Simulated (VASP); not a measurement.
# MnGe (P2_13) in VASP: single point with PBEsol

Aim: the single point of MnGe with PBEsol.

Program: VASP 6.6.1. These are calculated values, not measurements. Logs are shortened: lines on timing, memory, paths and dates and some standing lists are left out, and cuts for length are marked.

## (1) The cell of the first run

Symmetry: P2_13, No. 198, cubic system. Conventional cell: a = 4.725 Å, b = 4.725 Å, c = 4.725 Å, α = 90.00°, β = 90.00°, γ = 90.00°. Mn (site symmetry 3) has 7 Ge at 2.41 to 2.65 Å and 6 Mn at 2.90 Å within 3.2 Å. Ge (site symmetry 3) has 7 Mn at 2.41 to 2.65 Å and 6 Ge at 2.93 Å within 3.2 Å.

## (2) Single point, PBEsol, collinear spin, ferromagnetic start

File INCAR:

```
SYSTEM = MnGe
PREC = Accurate
ENCUT = 500
EDIFF = 1E-6
ISMEAR = -1
SIGMA = 0.05
LREAL = .False.
LASPH = .True.
NELM = 200
ALGO = Normal
ISIF = 2
LWAVE = .False.
LCHARG = .False.
ISPIN = 2
MAGMOM = 4 4 4 4 0 0 0 0
LORBIT = 11
LMAXMIX = 4
GGA = PS
NBANDS = 68
GGA_COMPAT = .False.
```

File KPOINTS:

```
Automatic mesh
0
Gamma
  5 5 5
  0 0 0
```

File POSCAR:

```
MnGe
1.0
    4.7250030600      0.0000000000      0.0000000000
    0.0000000000      4.7250030600      0.0000000000
    0.0000000000      0.0000000000      4.7250030600
Mn Ge
4 4
Direct
    0.6371118200      0.1371118200      0.3628881800
    0.1371118200      0.3628881800      0.6371118200
    0.3628881800      0.6371118200      0.1371118200
    0.8628881800      0.8628881800      0.8628881800
    0.3423633700      0.8423633700      0.6576366300
    0.8423633700      0.6576366300      0.3423633700
    0.6576366300      0.3423633700      0.8423633700
    0.1576366300      0.1576366300      0.1576366300
```

Potentials or basis: VASP PAW PBE potentials, release 64 (Mn_pv, Ge_d).

Run with:

```bash
> cat potpaw_PBE.64/Mn_pv/POTCAR potpaw_PBE.64/Ge_d/POTCAR > POTCAR
> mpirun -np 1 vasp_std > vasp.out
```

OUTCAR:

```text
SYSTEM = MnGe
   PREC = Accurate
   ENCUT = 500
   EDIFF = 1E-6
   ISMEAR = -1
   LREAL = .False.
   LASPH = .True.
   NELM = 200
   ISIF = 2
   ISPIN = 2
   LORBIT = 11
   GGA = PS

 ion  position               nearest neighbor table
   1  0.637  0.137  0.363-   5 2.41   6 2.47   7 2.47   8 2.47   8 2.65   6 2.65   7 2.65   4 2.90
                             2 2.90   4 2.90   3 2.90   3 2.90   2 2.90
   2  0.137  0.363  0.637-   6 2.41   5 2.47   7 2.47   8 2.47   7 2.65   8 2.65   5 2.65   4 2.90
                             1 2.90   3 2.90   4 2.90   3 2.90   1 2.90
   3  0.363  0.637  0.137-   7 2.41   6 2.47   5 2.47   8 2.47   8 2.65   5 2.65   6 2.65   4 2.90
                             1 2.90   2 2.90   1 2.90   4 2.90   2 2.90
   4  0.863  0.863  0.863-   8 2.41   6 2.47   7 2.47   5 2.47   6 2.65   7 2.65   5 2.65   1 2.90
                             2 2.90   2 2.90   3 2.90   3 2.90   1 2.90
   5  0.342  0.842  0.658-   1 2.41   2 2.47   3 2.47   4 2.47   4 2.65   2 2.65   3 2.65
   6  0.842  0.658  0.342-   2 2.41   1 2.47   3 2.47   4 2.47   3 2.65   4 2.65   1 2.65
   7  0.658  0.342  0.842-   3 2.41   2 2.47   1 2.47   4 2.47   4 2.65   1 2.65   2 2.65
   8  0.158  0.158  0.158-   4 2.41   2 2.47   3 2.47   1 2.47   2 2.65   3 2.65   1 2.65

  LATTYP: Found a simple cubic cell.
 ALAT       =     4.7250030600

  Lattice vectors:

 A1 = (   4.7250030600,   0.0000000000,   0.0000000000)
 A2 = (   0.0000000000,   4.7250030600,   0.0000000000)
 A3 = (   0.0000000000,   0.0000000000,   4.7250030600)

Analysis of symmetry for initial positions (statically):
=====================================================================
 Subroutine PRICEL returns:
 Original cell was already a primitive cell.

 Routine SETGRP: Setting up the symmetry group for a
 simple cubic supercell.

 Subroutine GETGRP returns: Found 12 space group operations
 (whereof  3 operations were pure point group operations)
 out of a pool of 48 trial point group operations.

The static configuration has the point symmetry C_3 .
 The point group associated with its full space group is T   .

Analysis of symmetry for dynamics (positions and initial velocities):
=====================================================================
 Subroutine PRICEL returns:
 Original cell was already a primitive cell.

 Routine SETGRP: Setting up the symmetry group for a
 simple cubic supercell.

 Subroutine GETGRP returns: Found 12 space group operations
 (whereof  3 operations were pure point group operations)
 out of a pool of 48 trial point group operations.

The dynamic configuration has the point symmetry C_3 .
 The point group associated with its full space group is T   .

Analysis of structural, dynamic, and magnetic symmetry:
[... 158 lines left out ...]
  energy without entropy =      -59.91816852  energy(sigma->0) =      -59.93498493

 E-fermi :   9.3313     XC(G=0): -13.1232

 val. band max:        9.3028946686   @ k =   0.2000   0.2000   0.2000
 cond. band min:       9.3448576714   @ k =   0.4000   0.2000   0.0000
 fundamental gap:      0.0419630028
 Fermi energy:         9.3312609812

 spin component 1

 k-point     1 :       0.0000    0.0000    0.0000
  band No.  band energies     occupation
      1     -39.4027      1.00000
      2     -39.4027      1.00000
      3     -39.4027      1.00000
      4     -39.3562      1.00000
      5     -39.3562      1.00000
      6     -39.3562      1.00000
[... 748 lines left out ...]
     65      14.3827      0.00000
     66      14.3922      0.00000
 Fermi energy:         9.3312609812

 spin component 2

 k-point     1 :       0.0000    0.0000    0.0000
  band No.  band energies     occupation
      1     -37.1997      1.00000
      2     -37.1997      1.00000
      3     -37.1997      1.00000
      4     -37.1419      1.00000
      5     -37.1390      1.00000
      6     -37.1390      1.00000
[... 748 lines left out ...]
     65      14.8029      0.00000
     66      14.8897      0.00000
 [bands above 66 left out]

------------------------ aborting loop because EDIFF is reached ----------------------------------------

  FORCE on cell =-STRESS in cart. coord.  units (eV):
  Direction    XX          YY          ZZ          XY          YZ          ZX
  --------------------------------------------------------------------------------------
  -------------------------------------------------------------------------------------
  Total       -2.4900494     -2.4900494     -2.4900494     -0.0000000     -0.0000000      0.0000000
  in kB      -37.8191929    -37.8191929    -37.8191929     -0.0000000     -0.0000000      0.0000000
  external PRESSURE =     -37.8191929 kB  Pullay stress =       0.0000000 kB

 VOLUME and BASIS-vectors are now :
 -----------------------------------------------------------------------------
  energy-cutoff  :      500.00
  volume of cell :      105.49
      direct lattice vectors                 reciprocal lattice vectors
     4.725003060  0.000000000  0.000000000     0.211640075  0.000000000  0.000000000
     0.000000000  4.725003060  0.000000000     0.000000000  0.211640075  0.000000000
     0.000000000  0.000000000  4.725003060     0.000000000  0.000000000  0.211640075

 POSITION                                       TOTAL-FORCE (eV/Angst)
 -----------------------------------------------------------------------------------
      3.01036      0.64785      1.71465        -0.023764     -0.023764      0.023764
      0.64785      1.71465      3.01036        -0.023764      0.023764     -0.023764
      1.71465      3.01036      0.64785         0.023764     -0.023764     -0.023764
      4.07715      4.07715      4.07715         0.023764      0.023764      0.023764
      1.61767      3.98017      3.10734         0.039695      0.039695     -0.039695
      3.98017      3.10734      1.61767         0.039695     -0.039695      0.039695
      3.10734      1.61767      3.98017        -0.039695      0.039695      0.039695
      0.74483      0.74483      0.74483        -0.039695     -0.039695     -0.039695
 -----------------------------------------------------------------------------------
    total drift:                               -0.000002      0.000000      0.000000

  FREE ENERGIE OF THE ION-ELECTRON SYSTEM (eV)
  ---------------------------------------------------
  free  energy   TOTEN  =       -59.9518013431 eV

  energy  without entropy=      -59.9181685233  energy(sigma->0) =      -59.93498493

 total charge

# of ion       s       p       d       tot
------------------------------------------
    1        0.293   6.307   5.211  11.811
    2        0.293   6.307   5.211  11.811
    3        0.293   6.307   5.211  11.811
    4        0.293   6.307   5.211  11.811
    5        1.120   1.265  10.103  12.488
    6        1.120   1.265  10.103  12.488
    7        1.120   1.265  10.103  12.488
    8        1.120   1.265  10.103  12.488
--------------------------------------------------
tot          5.652  30.287  61.256  97.196

 magnetization (x)

# of ion       s       p       d       tot
------------------------------------------
    1        0.001   0.003   2.093   2.098
    2        0.001   0.003   2.093   2.098
    3        0.001   0.003   2.093   2.098
    4        0.001   0.003   2.093   2.098
    5       -0.025  -0.103   0.007  -0.121
    6       -0.025  -0.103   0.007  -0.121
    7       -0.025  -0.103   0.007  -0.121
    8       -0.025  -0.103   0.007  -0.121
--------------------------------------------------
tot         -0.098  -0.399   8.401   7.905
```

It took 2.7 min on 1 thread of Oxide Virtual Turin-like, shared host; peak memory 0.26 GiB.

Results:

```
Free energy                                           : -59.9518 eV
Pressure                                              : -3.8 GPa
Largest force                                         : 0.069 eV/Å
Net moment                                            : 7.85 μB per cell
Site moments                                          : Mn +2.10; Ge -0.12 μB
Valence electrons inside the program's atomic spheres : Mn 11.81; Ge 12.49
```

Forces on the atoms (eV/Å):
```
Mn  -0.024 -0.024  0.024
Mn  -0.024  0.024 -0.024
Mn   0.024 -0.024 -0.024
Mn   0.024  0.024  0.024
Ge   0.040  0.040 -0.040
Ge   0.040 -0.040  0.040
Ge  -0.040  0.040  0.040
Ge  -0.040 -0.040 -0.040
```

Caveat: the cell stands under tension; the PAW data sets were made with another functional, which shifts forces and pressure a little.
